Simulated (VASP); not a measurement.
# CsHg2 (Imma) in VASP: single point with r2SCAN

Aim: the single point of CsHg2 with r2SCAN.

Program: VASP 6.6.1. These are calculated values, not measurements. Logs are shortened: lines on timing, memory, paths and dates and some standing lists are left out, and cuts for length are marked.

## (1) The cell of the first run

Symmetry: Imma, No. 74, orthorhombic system. Conventional cell: a = 5.621 Å, b = 8.740 Å, c = 9.372 Å, α = 90.00°, β = 90.00°, γ = 90.00°. Cs (site symmetry mm2) has 12 Hg at 3.81 to 4.11 Å and 4 Cs at 4.50 to 4.58 Å within 5.0 Å. Hg (site symmetry m) has 4 Hg at 3.13 to 3.39 Å and 4 Cs at 3.81 to 3.96 Å within 4.1 Å.

## (2) Single point, r2SCAN

Contents of POSCAR:

```
CsHg2
1.0
   -2.8106737891      4.3700138663      4.6861285228
    2.8106737891     -4.3700138663      4.6861285228
    2.8106737891      4.3700138663     -4.6861285228
Cs Hg
2 4
Direct
    0.3070074974      0.5570074974      0.7500000000
    0.6929925026      0.4429925026      0.2500000000
    0.9026852486      0.8315148233      0.0711704253
    0.0973147514      0.1684851767      0.9288295747
    0.2603443979      0.8315148233      0.4288295747
    0.7396556021      0.1684851767      0.5711704253
```

Contents of INCAR.step1:

```
SYSTEM = CsHg2
  PREC = Accurate
  ENCUT = 550
  ISMEAR = 0
  SIGMA = 0.1
  LREAL = .FALSE.
  LASPH = .TRUE.
  NELM = 120
  NBANDS = 42
  GGA = PE
  ALGO = Normal
  EDIFF = 1E-5
  LWAVE = .TRUE.
  LCHARG = .FALSE.
  GGA_COMPAT = .FALSE.
  KPAR = 4
```

Contents of INCAR.step2:

```
SYSTEM = CsHg2
  PREC = Accurate
  ENCUT = 550
  EDIFF = 1E-6
  ISMEAR = 0
  SIGMA = 0.1
  LREAL = .FALSE.
  LASPH = .TRUE.
  NELM = 120
  ALGO = Normal
  ISIF = 2
  LWAVE = .FALSE.
  LCHARG = .FALSE.
  METAGGA = R2SCAN
  LMIXTAU = .TRUE.
  NBANDS = 42
  ISTART = 1
  GGA_COMPAT = .FALSE.
  KPAR = 4
```

Contents of KPOINTS:

```
regular mesh
0
G
  8 8 8
  0 0 0
```

Potentials or basis: VASP PAW PBE potentials, release 64 (Cs_sv, Hg).

Command:

```
> cat potpaw_PBE.64/Cs_sv/POTCAR potpaw_PBE.64/Hg/POTCAR > POTCAR
> cp INCAR.step1 INCAR
> mpirun -np 4 vasp_std > vasp.out
> cp INCAR.step2 INCAR
> mpirun -np 4 vasp_std > vasp.out
```

OUTCAR:

```text
SYSTEM = CsHg2
   PREC = Accurate
   ENCUT = 550
   EDIFF = 1E-6
   ISMEAR = 0
   LREAL = .FALSE.
   LASPH = .TRUE.
   NELM = 120
   ISIF = 2
   METAGGA = R2SCAN
   ISTART = 1

 ion  position               nearest neighbor table
   1  0.307  0.557  0.750-
   2  0.693  0.443  0.250-
   3  0.903  0.832  0.071-   5 3.13   6 3.20   6 3.20   4 3.39
   4  0.097  0.168  0.929-   6 3.13   5 3.20   5 3.20   3 3.39
   5  0.260  0.832  0.429-   3 3.13   4 3.20   4 3.20   6 3.39
   6  0.740  0.168  0.571-   4 3.13   3 3.20   3 3.20   5 3.39

  LATTYP: Found a body centered orthorhombic cell.
 ALAT       =     5.6213475782
 B/A-ratio  =     1.5547922648
 C/A-ratio  =     1.6672616157

  Lattice vectors:

 A1 = (  -2.8106737891,   4.3700138663,   4.6861285228)
 A2 = (   2.8106737891,  -4.3700138663,   4.6861285228)
 A3 = (   2.8106737891,   4.3700138663,  -4.6861285228)

Analysis of symmetry for initial positions (statically):
=====================================================================
 Subroutine PRICEL returns:
 Original cell was already a primitive cell.

 Routine SETGRP: Setting up the symmetry group for a
 body centered orthorhombic supercell.

 Subroutine GETGRP returns: Found  8 space group operations
 (whereof  4 operations were pure point group operations)
 out of a pool of  8 trial point group operations.

The static configuration has the point symmetry C_2h.
 The point group associated with its full space group is D_2h.

Analysis of symmetry for dynamics (positions and initial velocities):
=====================================================================
 Subroutine PRICEL returns:
 Original cell was already a primitive cell.

 Routine SETGRP: Setting up the symmetry group for a
 body centered orthorhombic supercell.

 Subroutine GETGRP returns: Found  8 space group operations
 (whereof  4 operations were pure point group operations)
 out of a pool of  8 trial point group operations.

The dynamic configuration has the point symmetry C_2h.
 The point group associated with its full space group is D_2h.

 Subroutine INISYM returns: Found  8 space group operations
 (whereof  4 operations are pure point group operations),
 and found     1 'primitive' translations

----------------------------------------------------------------------------------------

[... 95 lines left out ...]
   LNONCOLLINEAR =      F non collinear calculations
   LSORBIT =      F    spin-orbit coupling
   LASPH  =      T    aspherical Exc in radial PAW
   ENCUT  =  550.0 eV  40.42 Ry    6.36 a.u.  13.38 13.38 13.38*2*pi/ulx,y,z
   NELM   =    120;   NELMIN=  2; NELMDL=  0     # of ELM steps
   EDIFF  = 0.1E-05   stopping-criterion for ELM
   LREAL  =      F    real-space projection
[... 7 lines left out ...]
   TEBEG  =    0.0;   TEEND  =   0.0 temperature during run
   PSTRESS=    0.0 pullay stress
   NELECT =      66.0000    total number of electrons
   NUPDOWN=      -1.0000    fix difference up-down
   EMIN   =  10.00;   EMAX   =-10.00  energy-range for DOS
   EFERMI =   0.00;   METHOD = LEGACY
   ISMEAR =     0;   SIGMA  =   0.10  broadening in eV -4-tet -1-fermi 0-gaus
   EFERMI_NEDOS =   21; number of points for ismear=-14 and -15
   IALGO  =     38    algorithm
   IMIX   =      4    mixing-type and parameters
     AMIX     =   0.40;   BMIX     =  1.00
     AMIX_MAG =   1.60;   BMIX_MAG =  1.00
  volume/ion in A,a.u.               =      38.37       258.95
  Fermi-wavevector in a.u.,A,eV,Ry     =   1.079445  2.039854 15.853515  1.165200
  Thomas-Fermi vector in A             =   2.215410
   LORBIT       =      0    0 simple, 1 ext, 2 COOP (PROOUT), +10 PAW based schemes
   METAGGA = R2SCAN    functional components
   LHFCALC =     F    Hartree Fock is set to
   AEXX    =    0.0000 exact exchange contribution
   IVDW    =     0    specifies the selected vdW correction
   LEPSILON=     F    determine dielectric tensor
   LRPA    =     F    only Hartree local field effects (RPA)
 non-spin polarized calculation
 Gauss-broadening in eV      SIGMA  =   0.10
  energy-cutoff  :      550.00
  volume of cell :      230.23
 maximum number of plane-waves:      6771
 NGX is ok and might be reduce to    54
   NGX = 27   NGY = 27   NGZ = 27

 number of electron      66.0000001 magnetization

 Free energy of the ion-electron system (eV)
  ---------------------------------------------------
  ext. energy  EPLUGINS =         0.00000000
  ---------------------------------------------------
  free energy    TOTEN  =      -249.23668939 eV

  energy without entropy =     -249.21518808  energy(sigma->0) =     -249.22593873

 E-fermi :   2.1624     XC(G=0):  -9.0076

 val. band max:        2.1600792640   @ k =   0.5000  -0.3750   0.1250
 cond. band min:       2.1660138557   @ k =   0.5000  -0.0000   0.0000
 fundamental gap:      0.0059345917
 Fermi energy:         2.1623589997

 k-point     1 :       0.0000    0.0000    0.0000
  band No.  band energies     occupation
      1     -21.7173      2.00000
      2     -21.6657      2.00000
      3      -8.4478      2.00000
      4      -8.3598      2.00000
      5      -8.2415      2.00000
      6      -8.1729      2.00000
[... 1069 lines left out ...]
     41       6.0843      0.00000
     42       6.5352      0.00000

 [... further k-points ...]

------------------------ aborting loop because EDIFF is reached ----------------------------------------

  FORCE on cell =-STRESS in cart. coord.  units (eV):
  Direction    XX          YY          ZZ          XY          YZ          ZX
  --------------------------------------------------------------------------------------
  -------------------------------------------------------------------------------------
  Total        0.1159509      0.1081742      0.0725932      0.0000000      0.0000000      0.0000000
  in kB        0.8068957      0.7527780      0.5051716      0.0000000      0.0000000      0.0000000
  external PRESSURE =       0.6882818 kB  Pullay stress =       0.0000000 kB

 VOLUME and BASIS-vectors are now :
 -----------------------------------------------------------------------------
  energy-cutoff  :      550.00
  volume of cell :      230.23
      direct lattice vectors                 reciprocal lattice vectors
    -2.810673789  4.370013866  4.686128523     0.000000000  0.114416113  0.106697885
     2.810673789 -4.370013866  4.686128523     0.177893287  0.000000000  0.106697885
     2.810673789  4.370013866 -4.686128523     0.177893287  0.114416113  0.000000000

 POSITION                                       TOTAL-FORCE (eV/Angst)
 -----------------------------------------------------------------------------------
      2.81067      2.18501      0.53429         0.000000     -0.000000      0.002889
      0.00000      2.18501      4.15184         0.000000      0.000000     -0.002889
     -0.00000      0.62203      7.79317        -0.000000     -0.011225      0.007561
      2.81067      3.74798     -3.10704         0.000000      0.011225     -0.007561
      2.81067     -0.62203      3.10704         0.000000      0.011225      0.007561
     -0.00000      4.99205      1.57909        -0.000000     -0.011225     -0.007561
 -----------------------------------------------------------------------------------
    total drift:                               -0.000000     -0.000000      0.000000

  FREE ENERGIE OF THE ION-ELECTRON SYSTEM (eV)
  ---------------------------------------------------
  free  energy   TOTEN  =      -249.2366893865 eV

  energy  without entropy=     -249.2151880773  energy(sigma->0) =     -249.22593873
```

OSZICAR.step1:

```text
N       E                     dE             d eps       ncg     rms          rms(c)
DAV:   1     0.513880018793E+03    0.51388E+03   -0.30746E+04  7980   0.145E+03
DAV:   2     0.328426741646E+02   -0.48104E+03   -0.45804E+03  8448   0.338E+02
DAV:   3    -0.366056363098E+01   -0.36503E+02   -0.36139E+02  9334   0.911E+01
DAV:   4    -0.418147735943E+01   -0.52091E+00   -0.52024E+00  8820   0.103E+01
DAV:   5    -0.418528355661E+01   -0.38062E-02   -0.38053E-02  9340   0.880E-01    0.292E+00
DAV:   6    -0.402556716170E+01    0.15972E+00   -0.53241E-01  9090   0.441E+00    0.239E+00
DAV:   7    -0.402059334802E+01    0.49738E-02   -0.44518E-02  8538   0.976E-01    0.162E+00
DAV:   8    -0.402195784091E+01   -0.13645E-02   -0.85993E-03  8436   0.466E-01    0.985E-02
DAV:   9    -0.402217703322E+01   -0.21919E-03   -0.11157E-03  9322   0.191E-01    0.420E-02
DAV:  10    -0.402232552669E+01   -0.14849E-03   -0.22165E-04  8338   0.629E-02    0.130E-02
DAV:  11    -0.402232917529E+01   -0.36486E-05   -0.73762E-06  6234   0.102E-02
   1 F= -.40223292E+01 E0= -.40114716E+01  d E =-.217151E-01
```

Run time: 9.1 min. Hardware: 4 MPI ranks of Intel Xeon 6975P-C (Granite Rapids), shared host; peak memory 0.96 GiB.

Results:

```yaml
Free_energy: -249.2367 eV
Pressure: 0.1 GPa
Largest_force: 0.014 eV/Å
Band_gap_on_the_k_mesh: zero (band 33 reaches 2.49 eV, above the bottom of band 34 at 1.64 eV)
```

Forces in eV/Å, atoms in the order of the input:
```
Cs   0.000  0.000  0.003
Cs   0.000  0.000 -0.003
Hg   0.000 -0.011  0.008
Hg   0.000  0.011 -0.008
Hg   0.000  0.011  0.008
Hg   0.000 -0.011 -0.008
```

Caveat: the PAW data sets were made with another functional, which shifts forces and pressure a little; spin-orbit coupling is left out, which moves the levels of the heavy elements.
